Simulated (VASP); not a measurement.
# LaTiNO2 (I2_12_12_1) in VASP: single point with r2SCAN+rVV10

Aim: the single point of LaTiNO2 with r2SCAN+rVV10.

All numbers are computed with VASP 6.6.1; they aren't measurements. Logs are shortened: lines on timing, memory, paths and dates and some standing lists are left out, and cuts for length are marked.

### Step 1. The cell of the first run

Symmetry: I2_12_12_1, No. 24, orthorhombic system. The conventional cell has a = 5.642 Å, b = 5.660 Å, c = 7.822 Å, α = 90.00°, β = 90.00°, γ = 90.00°. Within 3.6 Å of La (site symmetry 2) lie 8 O at 2.43 to 3.23 Å and 4 N at 2.57 to 3.04 Å and 8 Ti at 3.34 to 3.53 Å. Within 2.6 Å of Ti (site symmetry 2) lie 2 N at 1.94 Å and 4 O at 2.01 to 2.11 Å. N (site symmetry 2) has 2 Ti at 1.94 Å and 2 La at 2.57 Å within 2.6 Å. O (site symmetry 2) has 2 Ti at 2.01 Å and 1 La at 2.43 Å within 2.7 Å. O (site symmetry 2) has 2 Ti at 2.11 Å and 4 La at 2.52 to 3.09 Å and 2 N at 2.82 Å and 6 O at 2.83 to 2.93 Å within 3.1 Å.

### Step 2. Single point, r2SCAN+rVV10

File POSCAR:

```
LaTiNO2
1.0
   -2.8209060000      2.8301200000      3.9111500000
    2.8209060000     -2.8301200000      3.9111500000
    2.8209060000      2.8301200000     -3.9111500000
La Ti N O
2 2 2 4
Direct
    0.9909970000      0.7500000000      0.7409970000
    0.5090030000      0.2500000000      0.7590030000
    0.2500000000      0.5202710000      0.2702710000
    0.7500000000      0.9797290000      0.2297290000
    0.9612020000      0.7112020000      0.2500000000
    0.5387980000      0.7887980000      0.7500000000
    0.4200100000      0.7500000000      0.1700100000
    0.0799900000      0.2500000000      0.3299900000
    0.9527450000      0.2027450000      0.7500000000
    0.5472550000      0.2972550000      0.2500000000
```

File INCAR.step1:

```
SYSTEM = LaTiNO2
ALGO = Normal
EDIFF = 1E-5
ENCUT = 660
GGA = PE
GGA_COMPAT = .FALSE.
ISMEAR = 0
LASPH = .TRUE.
LCHARG = .FALSE.
LMAXMIX = 6
LREAL = .FALSE.
LWAVE = .TRUE.
NBANDS = 51
NELM = 200
PREC = Accurate
SIGMA = 0.1
```

File INCAR.step2:

```
SYSTEM = LaTiNO2
ALGO = Normal
BPARAM = 11.95
CPARAM = 0.0093
EDIFF = 1E-6
ENCUT = 660
GGA_COMPAT = .FALSE.
ISIF = 2
ISMEAR = 0
ISTART = 1
IVDW_NL = 2
LASPH = .TRUE.
LCHARG = .FALSE.
LMAXMIX = 6
LMIXTAU = .TRUE.
LREAL = .FALSE.
LUSE_VDW = .TRUE.
LWAVE = .FALSE.
METAGGA = R2SCAN
NBANDS = 51
NELM = 200
PREC = Accurate
SIGMA = 0.1
```

File KPOINTS:

```
k-points
0
G
  4 4 4
  0 0 0
```

Potentials or basis: VASP PAW PBE potentials, release 64 (La, Ti_sv, N, O).

Command:

```sh
cat potpaw_PBE.64/La/POTCAR potpaw_PBE.64/Ti_sv/POTCAR potpaw_PBE.64/N/POTCAR potpaw_PBE.64/O/POTCAR > POTCAR
cp INCAR.step1 INCAR
mpirun -np 1 vasp_std > vasp.out
cp INCAR.step2 INCAR
mpirun -np 1 vasp_std > vasp.out
```

OUTCAR:

```text
SYSTEM = LaTiNO2
   BPARAM = 11.95
   EDIFF = 1E-6
   ENCUT = 660
   ISIF = 2
   ISMEAR = 0
   ISTART = 1
   IVDW_NL = 2
   LASPH = .TRUE.
   LREAL = .FALSE.
   METAGGA = R2SCAN
   NELM = 200
   PREC = Accurate

 ion  position               nearest neighbor table
   1  0.991  0.750  0.741-   7 2.43   9 2.52  10 2.52   6 2.57   5 2.57
   2  0.509  0.250  0.759-   8 2.43   9 2.52  10 2.52   6 2.57   5 2.57
   3  0.250  0.520  0.270-   5 1.94   6 1.94   7 2.01   8 2.01  10 2.11   9 2.11
   4  0.750  0.980  0.230-   5 1.94   6 1.94   7 2.01   8 2.01   9 2.11  10 2.11
   5  0.961  0.711  0.250-   3 1.94   4 1.94   1 2.57   2 2.57
   6  0.539  0.789  0.750-   3 1.94   4 1.94   2 2.57   1 2.57
   7  0.420  0.750  0.170-   3 2.01   4 2.01   1 2.43
   8  0.080  0.250  0.330-   3 2.01   4 2.01   2 2.43
   9  0.953  0.203  0.750-   3 2.11   4 2.11   2 2.52   1 2.52
  10  0.547  0.297  0.250-   3 2.11   4 2.11   2 2.52   1 2.52

  LATTYP: Found a body centered orthorhombic cell.
 ALAT       =     5.6418120000
 B/A-ratio  =     1.0032663265
 C/A-ratio  =     1.3864871782

  Lattice vectors:

 A1 = (  -2.8209060000,   2.8301200000,   3.9111500000)
 A2 = (   2.8209060000,  -2.8301200000,   3.9111500000)
 A3 = (   2.8209060000,   2.8301200000,  -3.9111500000)

Analysis of symmetry for initial positions (statically):
=====================================================================
 Subroutine PRICEL returns:
 Original cell was already a primitive cell.

 Routine SETGRP: Setting up the symmetry group for a
 body centered orthorhombic supercell.

 Subroutine GETGRP returns: Found  4 space group operations
 (whereof  1 operations were pure point group operations)
 out of a pool of  8 trial point group operations.

The static configuration has the point symmetry C_1 .
 The point group associated with its full space group is D_2 .

Analysis of symmetry for dynamics (positions and initial velocities):
=====================================================================
 Subroutine PRICEL returns:
 Original cell was already a primitive cell.

 Routine SETGRP: Setting up the symmetry group for a
 body centered orthorhombic supercell.

 Subroutine GETGRP returns: Found  4 space group operations
 (whereof  1 operations were pure point group operations)
 out of a pool of  8 trial point group operations.

The dynamic configuration has the point symmetry C_1 .
 The point group associated with its full space group is D_2 .

 Subroutine INISYM returns: Found  4 space group operations
 (whereof  1 operations are pure point group operations),
 and found     1 'primitive' translations

----------------------------------------------------------------------------------------

                                     Primitive cell

  volume of cell :     124.8987

  direct lattice vectors                    reciprocal lattice vectors
    -2.820906000  2.830120000  3.911150000     0.000000000  0.176670954  0.127839638
     2.820906000 -2.830120000  3.911150000     0.177248019  0.000000000  0.127839638
     2.820906000  2.830120000 -3.911150000     0.177248019  0.176670954  0.000000000

  length of vectors
     5.591438473  5.591438473  5.591438473     0.218072463  0.218540233  0.250258838

  position of ions in fractional coordinates (direct lattice)
     0.990997000  0.750000000  0.740997000
     0.509003000  0.250000000  0.759003000
     0.250000000  0.520271000  0.270271000
     0.750000000  0.979729000  0.229729000
     0.961202000  0.711202000  0.250000000
     0.538798000  0.788798000  0.750000000
     0.420010000  0.750000000  0.170010000
     0.079990000  0.250000000  0.329990000
     0.952745000  0.202745000  0.750000000
     0.547255000  0.297255000  0.250000000

  ion indices of the primitive-cell ions
   primitive index   ion index
                 1           1
                 2           2
                 3           3
                 4           4
                 5           5
                 6           6
                 7           7
                 8           8
                 9           9
                10          10

----------------------------------------------------------------------------------------

 KPOINTS: k-points

Automatic generation of k-mesh.
 Grid dimensions read from file:
 generate k-points for:    4    4    4

 Generating k-lattice:

  Cartesian coordinates                     Fractional coordinates (reciprocal lattice)
     0.000000000  0.044167738  0.031959909     0.250000000 -0.000000000  0.000000000
     0.044312005  0.000000000  0.031959909     0.000000000  0.250000000  0.000000000
     0.044312005  0.044167738  0.000000000     0.000000000 -0.000000000  0.250000000

  Length of vectors
     0.054518116  0.054635058  0.062564710

  Shift w.r.t. Gamma in fractional coordinates (k-lattice)
     0.000000000  0.000000000  0.000000000

 Subroutine IBZKPT returns following result:
 ===========================================

 Found     18 irreducible k-points:

 Following reciprocal coordinates:
            Coordinates               Weight
  0.000000  0.000000  0.000000      1.000000
  0.250000 -0.000000  0.000000      4.000000
  0.500000 -0.000000  0.000000      2.000000
 -0.000000  0.250000  0.000000      4.000000
  0.250000  0.250000  0.000000      8.000000
  0.500000  0.250000  0.000000      8.000000
[... 10 lines left out ...]
 -0.250000 -0.250000  0.250000      2.000000
  0.500000  0.500000  0.500000      1.000000
   k-points           NKPTS =     18   k-points in BZ     NKDIM =     18   number of bands    NBANDS=     51
   number of dos      NEDOS =    301   number of ions     NIONS =     10
   total plane-waves  NPLWV = 110592
   dimension x,y,z NGX =    48 NGY =   48 NGZ =   48
   dimension x,y,z NGXF=    96 NGYF=   96 NGZF=   96
   ions per type =               2   2   2   4
   NGX,Y,Z   is equivalent  to a cutoff of  14.27, 14.27, 14.27 a.u.
   NGXF,Y,Z  is equivalent  to a cutoff of  28.54, 28.54, 28.54 a.u.
 SYSTEM =  LaTiNO2
   PREC   = accura    normal or accurate (medium, high low for compatibility)
   ISTART =      1    job   : 0-new  1-cont  2-samecut
   ICHARG =      0    charge: 1-file 2-atom 10-const
   ISPIN  =      1    spin polarized calculation?
   LNONCOLLINEAR =      F non collinear calculations
   LSORBIT =      F    spin-orbit coupling
   LASPH  =      T    aspherical Exc in radial PAW
   ENCUT  =  660.0 eV  48.51 Ry    6.96 a.u.  11.71 11.71 11.71*2*pi/ulx,y,z
   NELM   =    200;   NELMIN=  2; NELMDL=  0     # of ELM steps
   EDIFF  = 0.1E-05   stopping-criterion for ELM
   LREAL  =      F    real-space projection
   EDIFFG = 0.1E-04   stopping-criterion for IOM
   NSW    =      0    number of steps for IOM
   IBRION =     -1    ionic relax: 0-MD 1-quasi-New 2-CG
   NFREE  =      0    steps in history (QN), initial steepest desc. (CG)
   ISIF   =      2    stress and relaxation
   ISYM   =      2    0-nonsym 1-usesym 2-fastsym
   POTIM  = 0.5000    time-step for ionic-motion
   TEBEG  =    0.0;   TEEND  =   0.0 temperature during run
   PSTRESS=    0.0 pullay stress
   NELECT =      80.0000    total number of electrons
   NUPDOWN=      -1.0000    fix difference up-down
   EMIN   =  10.00;   EMAX   =-10.00  energy-range for DOS
   EFERMI =   0.00;   METHOD = LEGACY
   ISMEAR =     0;   SIGMA  =   0.10  broadening in eV -4-tet -1-fermi 0-gaus
   EFERMI_NEDOS =   21; number of points for ismear=-14 and -15
   IALGO  =     38    algorithm
   IMIX   =      4    mixing-type and parameters
     AMIX     =   0.40;   BMIX     =  1.00
     AMIX_MAG =   1.60;   BMIX_MAG =  1.00
  volume/ion in A,a.u.               =      12.49        84.29
  Fermi-wavevector in a.u.,A,eV,Ry     =   1.411190  2.666763 27.095424  1.991457
  Thomas-Fermi vector in A             =   2.533067
   LORBIT       =      0    0 simple, 1 ext, 2 COOP (PROOUT), +10 PAW based schemes
   METAGGA = R2SCAN    functional components
   LHFCALC =     F    Hartree Fock is set to
   AEXX    =    0.0000 exact exchange contribution
   IVDW_NL    =     2    kernel type
   BPARAM     =11.9500
   IVDW    =     0    specifies the selected vdW correction
   LEPSILON=     F    determine dielectric tensor
   LRPA    =     F    only Hartree local field effects (RPA)
 non-spin polarized calculation
 Gauss-broadening in eV      SIGMA  =   0.10
  energy-cutoff  :      660.00
  volume of cell :      124.90
 maximum number of plane-waves:      4829
 NGX is ok and might be reduce to    48
   NGX = 23   NGY = 23   NGZ = 23

 number of electron      79.9999993 magnetization

 Free energy of the ion-electron system (eV)
  ---------------------------------------------------
  ext. energy  EPLUGINS =         0.00000000
  ---------------------------------------------------
  free energy    TOTEN  =      -156.12592309 eV

  energy without entropy =     -156.12592309  energy(sigma->0) =     -156.12592309

 E-fermi :   8.2584     XC(G=0): -12.2695

 val. band max:        7.7102142431   @ k =   0.5000   0.5000   0.5000
 cond. band min:       9.3371389450   @ k =   0.0000   0.0000   0.0000
 fundamental gap:      1.6269247019
 Fermi energy:         8.2583562221

 k-point     1 :       0.0000    0.0000    0.0000
  band No.  band energies     occupation
      1     -51.3503      2.00000
      2     -51.3464      2.00000
      3     -26.6880      2.00000
      4     -26.6230      2.00000
      5     -26.5744      2.00000
      6     -26.5462      2.00000
[... 43 lines left out ...]
     50      11.9463      0.00000
     51      12.1231      0.00000

 k-point     2 :       0.2500   -0.0000    0.0000
  band No.  band energies     occupation
      1     -51.3497      2.00000
      2     -51.3470      2.00000
      3     -26.6790      2.00000
      4     -26.6336      2.00000
      5     -26.5692      2.00000
      6     -26.5456      2.00000
[... 856 lines left out ...]
 k-point    18 :       0.5000    0.5000    0.5000
  band No.  band energies     occupation
      1     -51.3487      2.00000
      2     -51.3480      2.00000
      3     -26.7016      2.00000
      4     -26.6179      2.00000
      5     -26.5776      2.00000
      6     -26.5513      2.00000
[... 43 lines left out ...]
     50      12.1021      0.00000
     51      12.1830      0.00000

------------------------ aborting loop because EDIFF is reached ----------------------------------------

  FORCE on cell =-STRESS in cart. coord.  units (eV):
  Direction    XX          YY          ZZ          XY          YZ          ZX
  --------------------------------------------------------------------------------------
  -------------------------------------------------------------------------------------
  Total       -3.1602747     -3.3029215     -3.2549965      0.0000000      0.0000000      0.0000000
  in kB      -40.5394156    -42.3692629    -41.7544893      0.0000000      0.0000000      0.0000000
  external PRESSURE =     -41.5543893 kB  Pullay stress =       0.0000000 kB

 VOLUME and BASIS-vectors are now :
 -----------------------------------------------------------------------------
  energy-cutoff  :      660.00
  volume of cell :      124.90
      direct lattice vectors                 reciprocal lattice vectors
    -2.820906000  2.830120000  3.911150000     0.000000000  0.176670954  0.127839638
     2.820906000 -2.830120000  3.911150000     0.177248019  0.000000000  0.127839638
     2.820906000  2.830120000 -3.911150000     0.177248019  0.176670954  0.000000000

 POSITION                                       TOTAL-FORCE (eV/Angst)
 -----------------------------------------------------------------------------------
      1.41045      2.77916      3.91115         0.000000      0.034236      0.000000
      1.41045      2.88108      0.00000        -0.000000     -0.034236      0.000000
      1.52482      0.00000      1.95557        -0.030387     -0.000000      0.000000
      1.29609     -0.00000      5.86673         0.030387     -0.000000      0.000000
     -0.00000      1.41506      5.56324        -0.000000     -0.000000      0.104668
      2.82091      1.41506      2.25906         0.000000     -0.000000     -0.104668
      1.41045     -0.45276      3.91115         0.000000      0.169003      0.000000
      1.41045      0.45276      0.00000        -0.000000     -0.169003      0.000000
      0.00000      4.24518      1.58593        -0.000000     -0.000000      0.052900
      0.00000      1.41506      2.32522         0.000000     -0.000000     -0.052900
 -----------------------------------------------------------------------------------
    total drift:                                0.000000      0.000000     -0.000000

  FREE ENERGIE OF THE ION-ELECTRON SYSTEM (eV)
  ---------------------------------------------------
  free  energy   TOTEN  =      -156.1259230943 eV

  energy  without entropy=     -156.1259230943  energy(sigma->0) =     -156.12592309
```

Run time: 28 min. Hardware: 1 thread of Oxide Virtual Turin-like, shared host; peak memory 0.83 GiB.

Results:

- Free energy: -156.1259 eV
- Pressure: -4.2 GPa
- Largest force: 0.169 eV/Å
- Band gap on the k mesh: 1.63 eV (least direct gap 1.70 eV)

Forces in eV/Å, atoms in the order of the input:
```
La   0.000  0.034  0.000
La   0.000 -0.034  0.000
Ti  -0.030  0.000  0.000
Ti   0.030  0.000  0.000
N    0.000  0.000  0.105
N    0.000  0.000 -0.105
O    0.000  0.169  0.000
O    0.000 -0.169  0.000
O    0.000  0.000  0.053
O    0.000  0.000 -0.053
```

Levels at points of the mesh, in eV from the valence-band top:
| k point | band 37 | band 38 | band 39 | band 40 | band 41 | band 42 | band 43 | band 44 |
| --- | --- | --- | --- | --- | --- | --- | --- | --- |
| (0.00, 0.00, 0.00) | -1.02 | -0.50 | -0.49 | -0.10 | 1.63 | 1.70 | 1.79 | 3.37 |
| (0.50, 0.00, 0.00) | -1.54 | -0.90 | -0.87 | -0.75 | 2.60 | 2.63 | 3.05 | 3.05 |
| (0.00, 0.50, 0.00) | -1.92 | -1.39 | -0.92 | -0.42 | 2.51 | 2.66 | 2.68 | 3.22 |
| (0.50, 0.50, 0.00) | -1.29 | -1.28 | -1.00 | -0.67 | 1.78 | 2.92 | 3.14 | 3.27 |
| (0.50, 0.50, 0.50) | -1.97 | -1.22 | -0.77 | 0.00 | 1.70 | 2.76 | 3.05 | 3.21 |

Caveat: the cell stands under tension; the PAW data sets were made with another functional, which shifts forces and pressure a little; spin-orbit coupling is left out, which moves the levels of the heavy elements. A k mesh can miss the band edges.
